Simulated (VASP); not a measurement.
# B2Ru in VASP: relaxation of the atoms with PBE+D3

Aim: the relaxation of the atoms of B2Ru with PBE+D3.

Program: VASP 6.6.1. These are calculated values, not measurements. Logs are shortened: lines on timing, memory, paths and dates and some standing lists are left out, and cuts for length are marked.

## Step 1: The undisturbed slab

The cell holds a slab with vacuum, 12 atoms: a = 2.905 Å, b = 2.905 Å, c = 28.525 Å, α = 90.00°, β = 90.00°, γ = 120.00°.

## Step 2: Relaxation of the atoms, PBE+D3 (the (0 0 1) slab of B3Ru2, cut from the database cell, not relaxed)

Contents of INCAR:

```
PREC = Accurate ; ENCUT = 520
EDIFF = 1E-6 ; ISMEAR = 0
SIGMA = 0.05 ; LREAL = F
LASPH = T ; NELM = 100
ALGO = Fast ; ISIF = 2
LWAVE = F ; LCHARG = F
LDIPOL = T ; IDIPOL = 3
DIPOL = 0.5 0.5 0.500 ; GGA = PE
IVDW = 11 ; IBRION = 2
NSW = 40 ; EDIFFG = -0.02
```

Contents of KPOINTS:

```
regular mesh
0
Gamma
  10 10 1
```

Contents of POSCAR:

```
B2Ru
1.0
    2.9050998265      0.0000000000      0.0000000000
   -1.4525499133      2.5158902503      0.0000000000
    0.0000000000      0.0000000000     28.5248750000
B Ru
8 4
Selective dynamics
Direct
    0.3333333333      0.6666666666      0.2629284090  F F F
    0.6666666667      0.3333333334      0.2879022257  F F F
    0.6666666667      0.3333333334      0.3877076587  F F F
    0.6666666667      0.3333333334      0.4875130916  F F F
    0.3333333333      0.6666666666      0.5124869084  T T T
    0.3333333333      0.6666666666      0.6122923413  T T T
    0.3333333333      0.6666666666      0.7120977743  T T T
    0.6666666667      0.3333333334      0.7370715910  T T T
    0.3333333333      0.6666666666      0.3382316531  F F F
    0.3333333333      0.6666666666      0.4371836643  F F F
    0.6666666667      0.3333333334      0.5628163357  T T T
    0.6666666667      0.3333333334      0.6617683469  T T T
```

Potentials or basis: VASP PAW PBE potentials, release 64 (B, Ru_pv).

The run is started by

```console
> cat potpaw_PBE.64/B/POTCAR potpaw_PBE.64/Ru_pv/POTCAR > POTCAR
> mpirun -np 1 vasp_std > vasp.out
```

OUTCAR:

```text
PREC = Accurate
   ENCUT = 520
   EDIFF = 1E-6
   ISMEAR = 0
   LREAL = F
   LASPH = T
   NELM = 100
   ISIF = 2
   GGA = PE
   IVDW = 11
   IBRION = 2
   NSW = 40
   EDIFFG = -0.02
 IVDW          = 11

 ion  position               nearest neighbor table
   1  0.333  0.667  0.263-   2 1.82   2 1.82   2 1.82   9 2.15
   2  0.667  0.333  0.288-   1 1.82   1 1.82   1 1.82   9 2.21   9 2.21   9 2.21
   3  0.667  0.333  0.388-   9 2.19  10 2.19   9 2.19  10 2.19   9 2.19  10 2.19
   4  0.667  0.333  0.488-   5 1.82   5 1.82   5 1.82  11 2.15  10 2.21  10 2.21  10 2.21
   5  0.333  0.667  0.512-   4 1.82   4 1.82   4 1.82  10 2.15  11 2.21  11 2.21  11 2.21
   6  0.333  0.667  0.612-  11 2.19  12 2.19  11 2.19  12 2.19  11 2.19  12 2.19
   7  0.333  0.667  0.712-   8 1.82   8 1.82   8 1.82  12 2.21  12 2.21  12 2.21
   8  0.667  0.333  0.737-   7 1.82   7 1.82   7 1.82  12 2.15
   9  0.333  0.667  0.338-   1 2.15   3 2.19   3 2.19   3 2.19   2 2.21   2 2.21   2 2.21  10 2.82

  10  0.333  0.667  0.437-   5 2.15   3 2.19   3 2.19   3 2.19   4 2.21   4 2.21   4 2.21   9 2.82

  11  0.667  0.333  0.563-   4 2.15   6 2.19   6 2.19   6 2.19   5 2.21   5 2.21   5 2.21  12 2.82

  12  0.667  0.333  0.662-   8 2.15   6 2.19   6 2.19   6 2.19   7 2.21   7 2.21   7 2.21  11 2.82

  LATTYP: Found a hexagonal cell.
 ALAT       =     2.9050998265
 C/A-ratio  =     9.8188966657

  Lattice vectors:

 A1 = (   2.9050998265,   0.0000000000,   0.0000000000)
 A2 = (  -1.4525499133,   2.5158902503,   0.0000000000)
 A3 = (   0.0000000000,   0.0000000000,  28.5248750000)

Analysis of symmetry for initial positions (statically):
=====================================================================
 Subroutine PRICEL returns:
 Original cell was already a primitive cell.

 Routine SETGRP: Setting up the symmetry group for a
 hexagonal supercell.

 Subroutine GETGRP returns: Found 12 space group operations
 (whereof 12 operations were pure point group operations)
 out of a pool of 24 trial point group operations.

The static configuration has the point symmetry D_3d.

Analysis of symmetry for dynamics (positions and initial velocities):
=====================================================================
 Subroutine PRICEL returns:
 Original cell was already a primitive cell.

 Routine SETGRP: Setting up the symmetry group for a
 hexagonal supercell.

 Subroutine GETGRP returns: Found 12 space group operations
 (whereof 12 operations were pure point group operations)
 out of a pool of 24 trial point group operations.

The dynamic configuration has the point symmetry D_3d.

Analysis of constrained symmetry for selective dynamics:
=====================================================================
 Subroutine PRICEL returns:
 Original cell was already a primitive cell.

 Routine SETGRP: Setting up the symmetry group for a
 hexagonal supercell.

 Subroutine GETGRP returns: Found  6 space group operations
 (whereof  6 operations were pure point group operations)
 out of a pool of 24 trial point group operations.

The constrained configuration has the point symmetry C_3v.

 Subroutine INISYM returns: Found  6 space group operations
 (whereof  6 operations are pure point group operations),
 and found     1 'primitive' translations

----------------------------------------------------------------------------------------

                                     Primitive cell

  volume of cell :     208.4858

  direct lattice vectors                    reciprocal lattice vectors
     2.905099826  0.000000000  0.000000000     0.344222250  0.198736809  0.000000000
    -1.452549913  2.515890250  0.000000000     0.000000000  0.397473618  0.000000000
     0.000000000  0.000000000 28.524875000     0.000000000  0.000000000  0.035057121

  length of vectors
     2.905099826  2.905099827 28.524875000     0.397473618  0.397473618  0.035057121

  position of ions in fractional coordinates (direct lattice)
     0.333333333  0.666666667  0.262928409
     0.666666667  0.333333333  0.287902226
     0.666666667  0.333333333  0.387707659
     0.666666667  0.333333333  0.487513092
     0.333333333  0.666666667  0.512486908
     0.333333333  0.666666667  0.612292341
     0.333333333  0.666666667  0.712097774
     0.666666667  0.333333333  0.737071591
     0.333333333  0.666666667  0.338231653
[... 42 lines left out ...]

 Found     14 irreducible k-points:

 Following reciprocal coordinates:
            Coordinates               Weight
  0.000000  0.000000  0.000000      1.000000
  0.100000 -0.000000  0.000000      6.000000
  0.200000 -0.000000  0.000000      6.000000
  0.300000  0.000000  0.000000      6.000000
  0.400000  0.000000  0.000000      6.000000
  0.500000  0.000000  0.000000      3.000000
  0.100000  0.100000  0.000000      6.000000
  0.200000  0.100000  0.000000     12.000000
  0.300000  0.100000  0.000000     12.000000
  0.400000  0.100000  0.000000     12.000000
  0.200000  0.200000  0.000000      6.000000
  0.300000  0.200000  0.000000     12.000000
  0.400000  0.200000  0.000000      6.000000
  0.300000  0.300000  0.000000      6.000000
   k-points           NKPTS =     14   k-points in BZ     NKDIM =     14   number of bands    NBANDS=     48
   number of dos      NEDOS =    301   number of ions     NIONS =     12
   total plane-waves  NPLWV = 124416
   dimension x,y,z NGX =    24 NGY =   24 NGZ =  216
   dimension x,y,z NGXF=    48 NGYF=   48 NGZF=  432
   ions per type =               8   4
   NGX,Y,Z   is equivalent  to a cutoff of  13.73, 13.73, 12.59 a.u.
   NGXF,Y,Z  is equivalent  to a cutoff of  27.47, 27.47, 25.18 a.u.
 SYSTEM =  unknown system
   PREC   = accura    normal or accurate (medium, high low for compatibility)
   ISTART =      0    job   : 0-new  1-cont  2-samecut
   ICHARG =      2    charge: 1-file 2-atom 10-const
   ISPIN  =      1    spin polarized calculation?
   LNONCOLLINEAR =      F non collinear calculations
   LSORBIT =      F    spin-orbit coupling
   LASPH  =      T    aspherical Exc in radial PAW
   ENCUT  =  520.0 eV  38.22 Ry    6.18 a.u.   5.40  5.40 53.04*2*pi/ulx,y,z
   NELM   =    100;   NELMIN=  2; NELMDL= -5     # of ELM steps
   EDIFF  = 0.1E-05   stopping-criterion for ELM
   LREAL  =      F    real-space projection
   EDIFFG = -.2E-01   stopping-criterion for IOM
   NSW    =     40    number of steps for IOM
   IBRION =      2    ionic relax: 0-MD 1-quasi-New 2-CG
   NFREE  =      1    steps in history (QN), initial steepest desc. (CG)
   ISIF   =      2    stress and relaxation
   ISYM   =      2    0-nonsym 1-usesym 2-fastsym
   POTIM  = 0.5000    time-step for ionic-motion
   TEBEG  =    0.0;   TEEND  =   0.0 temperature during run
   PSTRESS=    0.0 pullay stress
   NELECT =      80.0000    total number of electrons
   NUPDOWN=      -1.0000    fix difference up-down
   EMIN   =  10.00;   EMAX   =-10.00  energy-range for DOS
   EFERMI =   0.00;   METHOD = LEGACY
   ISMEAR =     0;   SIGMA  =   0.05  broadening in eV -4-tet -1-fermi 0-gaus
   EFERMI_NEDOS =   21; number of points for ismear=-14 and -15
   IALGO  =     68    algorithm
   IMIX   =      4    mixing-type and parameters
     AMIX     =   0.40;   BMIX     =  1.00
     AMIX_MAG =   1.60;   BMIX_MAG =  1.00
  volume/ion in A,a.u.               =      17.37       117.24
  Fermi-wavevector in a.u.,A,eV,Ry     =   1.189632  2.248079 19.255297  1.415224
  Thomas-Fermi vector in A             =   2.325735
   LORBIT       =      0    0 simple, 1 ext, 2 COOP (PROOUT), +10 PAW based schemes
   GGA     = PE    functional components
   LHFCALC =     F    Hartree Fock is set to
   AEXX    =    0.0000 exact exchange contribution
   IVDW    =    11    specifies the selected vdW correction
   LEPSILON=     F    determine dielectric tensor
   LRPA    =     F    only Hartree local field effects (RPA)
 conjugate gradient relaxation of ions
 non-spin polarized calculation
 RMM-DIIS sequential band-by-band and
 Gauss-broadening in eV      SIGMA  =   0.05
  energy-cutoff  :      520.00
  volume of cell :      208.49
 maximum number of plane-waves:      5699
 NGX is ok and might be reduce to    24
   NGX = 11   NGY = 11   NGZ =107

--------------------------------------- Ionic step        1  -------------------------------------------

 number of electron      79.9999990 magnetization

 Free energy of the ion-electron system (eV)
  ---------------------------------------------------
  ext. energy  EPLUGINS =         0.00000000
  ---------------------------------------------------
  free energy    TOTEN  =       -89.06409479 eV

  energy without entropy =      -89.04909047  energy(sigma->0) =      -89.05659263

------------------------ aborting loop because EDIFF is reached ----------------------------------------

 Edisp (eV)   -3.11341

 E8    (eV) :    -1.8836
[... 135 lines left out ...]
  FREE ENERGIE OF THE ION-ELECTRON SYSTEM (eV)
  ---------------------------------------------------
  free  energy   TOTEN  =       -92.3717411131 eV

  energy  without entropy=      -92.3555657066  energy(sigma->0) =      -92.36365341

 dipolmoment           0.000000      0.000000     -0.028180 electrons x Angstroem

[... ionic steps 4 to 12 ...]

--------------------------------------- Ionic step       13  -------------------------------------------

 number of electron      79.9999991 magnetization

------------------------ aborting loop because EDIFF is reached ----------------------------------------
[... 95 lines left out ...]
--------------------------------------- Ionic step       15  -------------------------------------------

 number of electron      79.9999992 magnetization

 dipolmoment           0.000000      0.000000      0.007104 electrons x Angstroem

 Free energy of the ion-electron system (eV)
  ---------------------------------------------------
  ext. energy  EPLUGINS =         0.00000000
  ---------------------------------------------------
  free energy    TOTEN  =       -89.29430329 eV

  energy without entropy =      -89.27817630  energy(sigma->0) =      -89.28623980

 E-fermi :   2.7386     XC(G=0):  -7.4997

 val. band max:        2.7327305346   @ k =   0.3000   0.1000   0.0000
 cond. band min:       2.7548049728   @ k =   0.4000   0.2000   0.0000
 fundamental gap:      0.0220744382
 Fermi energy:         2.7386357585

 k-point     1 :       0.0000    0.0000    0.0000
  band No.  band energies     occupation
      1     -40.8994      2.00000
      2     -40.8832      2.00000
      3     -40.7093      2.00000
      4     -40.6793      2.00000
      5     -40.3351      2.00000
      6     -40.3351      2.00000
[... 703 lines left out ...]
     47       5.3973      0.00000
     48       5.8481      0.00000

------------------------ aborting loop because EDIFF is reached ----------------------------------------

 vacuum level on the upper side and lower side of the slab       (xc-potential included)        -0.029        -0.193

 Edisp (eV)   -3.09499

 E8    (eV) :    -1.8720

  FORCE on cell =-STRESS in cart. coord.  units (eV):
  Direction    XX          YY          ZZ          XY          YZ          ZX
  --------------------------------------------------------------------------------------
  -------------------------------------------------------------------------------------
  Total      -5.63827    -5.63827    -1.77671     0.00000     0.00000     0.00000
  in kB     -43.32912   -43.32912   -13.65374     0.00000     0.00000     0.00000
  external pressure =      -33.44 kB  Pullay stress =        0.00 kB
[... 27 lines left out ...]
  FREE ENERGIE OF THE ION-ELECTRON SYSTEM (eV)
  ---------------------------------------------------
  free  energy   TOTEN  =       -92.3892891063 eV

  energy  without entropy=      -92.3731621182  energy(sigma->0) =      -92.38122561

 reached required accuracy - stopping structural energy minimisation

 vacuum level on the upper side and lower side of the slab         8.020         7.852
```

Run time: 21 min. Hardware: 1 thread of AMD EPYC 9R45 (Zen 5), shared host; peak memory 0.4 GiB.

Results:

```yaml
Free_energy: -92.3893 eV
Energy_gained_by_relaxing: 17.6 meV/atom
Ionic_steps: 15
Band_gap_on_the_k_mesh: none (metal or under the smearing width)
Dispersion_energy_per_atom: -0.258 eV
```

Step by step:
| step | energy change (eV) | largest force (eV/Å) | pressure (GPa) |
| --- | --- | --- | --- |
| 1 | 0.0000 | 1.5664 | -3.46 |
| 2 | -0.1685 | 1.5682 | -3.02 |
| 3 | -0.1942 | 1.5690 | -2.65 |
| 4 | -0.2013 | 1.5589 | -2.72 |
| 5 | -0.2043 | 1.5647 | -2.73 |
| 6 | -0.2063 | 1.5615 | -2.75 |
| 7 | -0.2069 | 1.5601 | -2.79 |
| 8 | -0.2084 | 1.5597 | -2.88 |
| 9 | -0.2092 | 1.5597 | -3.06 |
| 10 | -0.2100 | 1.5603 | -3.16 |
| 11 | -0.2108 | 1.5593 | -3.33 |
| 12 | -0.2114 | 1.5581 | -3.32 |
| 13 | -0.2117 | 1.5576 | -3.31 |
| 14 | -0.2118 | 1.5598 | -3.35 |
| 15 | -0.2118 | 1.5588 | -3.34 |

Final structure:
```
B Ru
1.0
     2.90510    0.00000    0.00000
    -1.45255    2.51589    0.00000
     0.00000    0.00000   28.52488
B Ru
8 4
Direct
  0.33333 0.66667 0.26293
  0.66667 0.33333 0.28790
  0.66667 0.33333 0.38771
  0.66667 0.33333 0.48751
  0.33333 0.66667 0.51390
  0.33333 0.66667 0.61377
  0.33333 0.66667 0.71906
  0.66667 0.33333 0.73491
  0.33333 0.66667 0.33823
  0.33333 0.66667 0.43718
  0.66667 0.33333 0.56309
  0.66667 0.33333 0.66207
```
